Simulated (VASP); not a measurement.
# Co2NiSe4 (C2/m) in VASP: single point with PBEsol

Aim: the single point of Co2NiSe4 with PBEsol.

Program: VASP 6.6.1. These are calculated values, not measurements. Logs are shortened: lines on timing, memory, paths and dates and some standing lists are left out, and cuts for length are marked.

### Step 1. The cell of the first run

Symmetry: C2/m, No. 12, monoclinic system. The conventional cell has a = 11.087 Å, b = 3.441 Å, c = 5.833 Å, α = 90.00°, β = 120.10°, γ = 90.00°. Within 3.0 Å of Co (site symmetry m) lie 6 Se at 2.24 to 2.37 Å and 1 Ni at 2.53 Å. Ni (site symmetry 2/m) has 6 Se at 2.31 to 2.34 Å and 2 Co at 2.53 Å within 3.1 Å. Se (site symmetry m) has 3 Co at 2.24 to 2.34 Å and 1 Ni at 2.31 Å and 12 Se at 2.82 to 3.44 Å within 3.5 Å. Within 3.2 Å of Se (site symmetry m) lie 3 Co at 2.28 to 2.37 Å and 2 Ni at 2.34 Å and 6 Se at 2.95 to 3.17 Å.

### Step 2. Single point, PBEsol (13.75 Å³/atom)

INCAR

```
ALGO = Normal
EDIFF = 1E-7
ENCUT = 520
GGA = PS
ISIF = 2
ISMEAR = 0
LASPH = T
LCHARG = T
LELF = T
LREAL = F
LVHAR = T
LWAVE = F
NBANDS = 35
NELM = 60
PREC = Accurate
SIGMA = 0.1
```

KPOINTS

```
k-points
0
Gamma
  10 10 8
```

POSCAR

```
Co2NiSe4
1.0
    5.5422114685     -1.7206586894     -0.1228258926
    5.5422114685      1.7206586894     -0.1228258926
   -2.8128022998      0.0000000000      5.1102086030
Co Ni Se
2 1 4
Direct
    0.2630694425      0.2630694425      0.2823343714
    0.7369305575      0.7369305575      0.7176656286
    0.0000000000      0.0000000000      0.0000000000
    0.1144433144      0.1144433144      0.4580504559
    0.8855566856      0.8855566856      0.5419495441
    0.3643255147      0.3643255147      0.0252659131
    0.6356744853      0.6356744853      0.9747340869
```

Potentials or basis: VASP PAW PBE potentials, release 64 (Co, Ni, Se).

The run is started by

```console
$ cat potpaw_PBE.64/Co/POTCAR potpaw_PBE.64/Ni/POTCAR potpaw_PBE.64/Se/POTCAR > POTCAR
$ mpirun -np 1 vasp_std > vasp.out
```

OUTCAR:

```text
EDIFF = 1E-7
   ENCUT = 520
   GGA = PS
   ISIF = 2
   ISMEAR = 0
   LASPH = T
   LREAL = F
   NELM = 60
   PREC = Accurate

 ion  position               nearest neighbor table
   1  0.263  0.263  0.282-   5 2.24   5 2.24   6 2.28   4 2.34   7 2.37   7 2.37   3 2.53
   2  0.737  0.737  0.718-   4 2.24   4 2.24   7 2.28   5 2.34   6 2.37   6 2.37   3 2.53
   3  0.000  0.000  0.000-   4 2.31   5 2.31   7 2.34   7 2.34   6 2.34   6 2.34   1 2.53   2 2.53

   4  0.114  0.114  0.458-   2 2.24   2 2.24   3 2.31   1 2.34
   5  0.886  0.886  0.542-   1 2.24   1 2.24   3 2.31   2 2.34
   6  0.364  0.364  0.025-   1 2.28   3 2.34   3 2.34   2 2.37   2 2.37
   7  0.636  0.636  0.975-   2 2.28   3 2.34   3 2.34   1 2.37   1 2.37

  LATTYP: Found a base centered monoclinic cell.
 ALAT       =    11.0871446570
 B/A-ratio  =     0.3103880652
 C/A-ratio  =     0.5261218048
 COS(beta)  =    -0.5014985993

  Lattice vectors:

 A1 = (   5.5422114685,  -1.7206586894,  -0.1228258926)
 A2 = (   5.5422114685,   1.7206586894,  -0.1228258926)
 A3 = (  -2.8128022998,   0.0000000000,   5.1102086030)

Analysis of symmetry for initial positions (statically):
=====================================================================
 Subroutine PRICEL returns:
 Original cell was already a primitive cell.

 Routine SETGRP: Setting up the symmetry group for a
 base centered monoclinic supercell.

 Subroutine GETGRP returns: Found  4 space group operations
 (whereof  4 operations were pure point group operations)
 out of a pool of  4 trial point group operations.

The static configuration has the point symmetry C_2h.

Analysis of symmetry for dynamics (positions and initial velocities):
=====================================================================
 Subroutine PRICEL returns:
 Original cell was already a primitive cell.

 Routine SETGRP: Setting up the symmetry group for a
 base centered monoclinic supercell.

 Subroutine GETGRP returns: Found  4 space group operations
 (whereof  4 operations were pure point group operations)
 out of a pool of  4 trial point group operations.

The dynamic configuration has the point symmetry C_2h.

 Subroutine INISYM returns: Found  4 space group operations
 (whereof  4 operations are pure point group operations),
 and found     1 'primitive' translations

----------------------------------------------------------------------------------------
[... 107 lines left out ...]
   IBRION =     -1    ionic relax: 0-MD 1-quasi-New 2-CG
   NFREE  =      0    steps in history (QN), initial steepest desc. (CG)
   ISIF   =      2    stress and relaxation
   ISYM   =      2    0-nonsym 1-usesym 2-fastsym
   POTIM  = 0.5000    time-step for ionic-motion
   TEBEG  =    0.0;   TEEND  =   0.0 temperature during run
   PSTRESS=    0.0 pullay stress
   NELECT =      52.0000    total number of electrons
   NUPDOWN=      -1.0000    fix difference up-down
   EMIN   =  10.00;   EMAX   =-10.00  energy-range for DOS
   EFERMI =   0.00;   METHOD = LEGACY
   ISMEAR =     0;   SIGMA  =   0.10  broadening in eV -4-tet -1-fermi 0-gaus
   EFERMI_NEDOS =   21; number of points for ismear=-14 and -15
   IALGO  =     38    algorithm
   IMIX   =      4    mixing-type and parameters
     AMIX     =   0.40;   BMIX     =  1.00
     AMIX_MAG =   1.60;   BMIX_MAG =  1.00
  volume/ion in A,a.u.               =      13.75        92.81
  Fermi-wavevector in a.u.,A,eV,Ry     =   1.333226  2.519433 24.184256  1.777493
  Thomas-Fermi vector in A             =   2.462101
   LORBIT       =      0    0 simple, 1 ext, 2 COOP (PROOUT), +10 PAW based schemes
   GGA     = PS    functional components
   LHFCALC =     F    Hartree Fock is set to
   AEXX    =    0.0000 exact exchange contribution
   IVDW    =     0    specifies the selected vdW correction
   LEPSILON=     F    determine dielectric tensor
   LRPA    =     F    only Hartree local field effects (RPA)
 non-spin polarized calculation
 Gauss-broadening in eV      SIGMA  =   0.10
  energy-cutoff  :      520.00
  volume of cell :       96.28
 maximum number of plane-waves:      2617
 NGX is ok and might be reduce to    48
   NGX = 21   NGY = 21   NGZ = 21

 number of electron      51.9999999 magnetization

 Free energy of the ion-electron system (eV)
  ---------------------------------------------------
  ext. energy  EPLUGINS =         0.00000000
  ---------------------------------------------------
  free energy    TOTEN  =       -38.74947769 eV

  energy without entropy =      -38.73131685  energy(sigma->0) =      -38.74039727

 E-fermi :   9.2025     XC(G=0): -12.2225

 val. band max:        9.2010593655   @ k =   0.2000   0.2000   0.5000
 cond. band min:       9.2052036547   @ k =   0.4000   0.3000   0.3750
 fundamental gap:      0.0041442892
 Fermi energy:         9.2024740881

 k-point     1 :       0.0000    0.0000    0.0000
  band No.  band energies     occupation
      1      -7.9923      2.00000
      2      -5.0865      2.00000
      3      -4.8947      2.00000
      4      -4.2090      2.00000
      5       0.6154      2.00000
      6       0.8983      2.00000
[... 901 lines left out ...]
     34      15.0065      0.00000
     35      15.6155      0.00000

 [... further k-points ...]

------------------------ aborting loop because EDIFF is reached ----------------------------------------

  FORCE on cell =-STRESS in cart. coord.  units (eV):
  Direction    XX          YY          ZZ          XY          YZ          ZX
  --------------------------------------------------------------------------------------
  -------------------------------------------------------------------------------------
  Total       11.9800179     11.9871354     11.9794337      0.0000000      0.0000000     -0.0129823
  in kB      199.3663842    199.4848300    199.3566616      0.0000000      0.0000000     -0.2160465
  external PRESSURE =     199.4026253 kB  Pullay stress =       0.0000000 kB

 VOLUME and BASIS-vectors are now :
 -----------------------------------------------------------------------------
  energy-cutoff  :      520.00
  volume of cell :       96.28
      direct lattice vectors                 reciprocal lattice vectors
     5.542211468 -1.720658689 -0.122825893     0.091330796 -0.290586392  0.050271034
     5.542211468  1.720658689 -0.122825893     0.091330796  0.290586392  0.050271034
    -2.812802300  0.000000000  5.110208603     0.004390344  0.000000000  0.198103296

 POSITION                                       TOTAL-FORCE (eV/Angst)
 -----------------------------------------------------------------------------------
      2.12182      0.00000      1.37816         0.000374      0.000000     -0.000047
      6.14980      0.00000      3.48639        -0.000374      0.000000      0.000047
      0.00000      0.00000      0.00000         0.000000      0.000000      0.000000
     -0.01987      0.00000      2.31262        -0.028237      0.000000      0.002800
      8.29149      0.00000      2.55194         0.028237      0.000000     -0.002800
      3.96727      0.00000      0.03962        -0.005246      0.000000      0.009899
      4.30435      0.00000      4.82494         0.005246      0.000000     -0.009899
 -----------------------------------------------------------------------------------
    total drift:                               -0.000000     -0.000000     -0.000000

  FREE ENERGIE OF THE ION-ELECTRON SYSTEM (eV)
  ---------------------------------------------------
  free  energy   TOTEN  =       -38.7494776880 eV

  energy  without entropy=      -38.7313168453  energy(sigma->0) =      -38.74039727
```

OSZICAR:

```text
N       E                     dE             d eps       ncg     rms          rms(c)
DAV:   1     0.425094092930E+03    0.42509E+03   -0.22688E+04 15906   0.163E+03
DAV:   2     0.487025894534E+01   -0.42022E+03   -0.40314E+03 16000   0.373E+02
DAV:   3    -0.397561431869E+02   -0.44626E+02   -0.42426E+02 19121   0.135E+02
DAV:   4    -0.416376248551E+02   -0.18815E+01   -0.18597E+01 18470   0.272E+01
DAV:   5    -0.416821837584E+02   -0.44559E-01   -0.44500E-01 21195   0.412E+00    0.235E+01
DAV:   6    -0.458588971990E+02   -0.41767E+01   -0.50217E+01 19201   0.116E+02    0.260E+01
DAV:   7    -0.387888971081E+02    0.70700E+01   -0.20127E+01 18614   0.951E+01    0.857E+00
DAV:   8    -0.414441923583E+02   -0.26553E+01   -0.11480E+01 24437   0.664E+01    0.222E+01
DAV:   9    -0.388061633848E+02    0.26380E+01   -0.10495E+01 24130   0.485E+01    0.234E+00
DAV:  10    -0.387523709597E+02    0.53792E-01   -0.38489E-01 21081   0.642E+00    0.756E-01
DAV:  11    -0.387498408517E+02    0.25301E-02   -0.25432E-02 22363   0.154E+00    0.334E-01
DAV:  12    -0.387495535495E+02    0.28730E-03   -0.24895E-03 20543   0.436E-01    0.122E-01
DAV:  13    -0.387494868149E+02    0.66735E-04   -0.33806E-04 21785   0.201E-01    0.544E-02
DAV:  14    -0.387494768428E+02    0.99721E-05   -0.84197E-05 24185   0.103E-01    0.148E-02
DAV:  15    -0.387494775111E+02   -0.66823E-06   -0.19969E-05 17844   0.539E-02    0.502E-03
DAV:  16    -0.387494777324E+02   -0.22136E-06   -0.10516E-06 17807   0.129E-02    0.497E-03
DAV:  17    -0.387494776880E+02    0.44395E-07   -0.48998E-07 14196   0.155E-02
   1 F= -.38749478E+02 E0= -.38740397E+02  d E =-.181608E-01
```

stdout:

```text
POSCAR found type information on POSCAR CoNiSe
 POSCAR found :  3 types and       7 ions
 scaLAPACK will be used
 -----------------------------------------------------------------------------
|                                                                             |
|                                                                             |
|     You enforced a specific xc type in the INCAR file but a different       |
|     I HOPE YOU KNOW WHAT YOU ARE DOING!                                     |
|                                                                             |
 -----------------------------------------------------------------------------

 LDA part: xc-table for (Slater+PW92), standard interpolation
 POSCAR, INCAR and KPOINTS ok, starting setup
 FFT: planning ... GRIDC
 FFT: planning ... GRID_SOFT
 FFT: planning ... GRID
 WAVECAR not read
 entering main loop
```

Wall time 21 min (1 thread of Intel Xeon Platinum 8488C (Sapphire Rapids), shared host); peak memory 0.86 GiB.

What came out:

```yaml
Free_energy: -38.7495 eV
Pressure: 19.9 GPa
Largest_force: 0.028 eV/Å
Band_gap_on_the_k_mesh: zero (bands 26 and 27 overlap by 0.89 eV)
```

Forces in eV/Å, atoms in the order of the input:
```
Co   0.000  0.000  0.000
Co   0.000  0.000  0.000
Ni   0.000  0.000  0.000
Se  -0.028  0.000  0.003
Se   0.028  0.000 -0.003
Se  -0.005  0.000  0.010
Se   0.005  0.000 -0.010
```

Levels at points of the mesh, in eV from the Fermi level:
```tsv
k point	band 24	band 25	band 26	band 27	band 28	band 29
(0.00, 0.00, 0.00)	-0.49	0.02	0.21	0.69	0.98	1.88
(0.50, 0.00, 0.00)	-1.27	-0.99	-0.75	0.14	0.47	1.06
(0.50, 0.50, 0.00)	-0.74	-0.67	0.41	0.58	1.56	2.03
(0.00, 0.00, 0.50)	-0.56	-0.33	-0.15	-0.09	1.37	1.68
(0.50, 0.00, 0.50)	-1.20	-0.86	-0.45	0.29	0.59	1.08
(0.50, 0.50, 0.50)	-0.33	-0.13	0.22	0.34	0.66	1.22
```

Caveat: the cell stands under pressure; the PAW data sets were made with another functional, which shifts forces and pressure a little; the run has no spin polarisation.
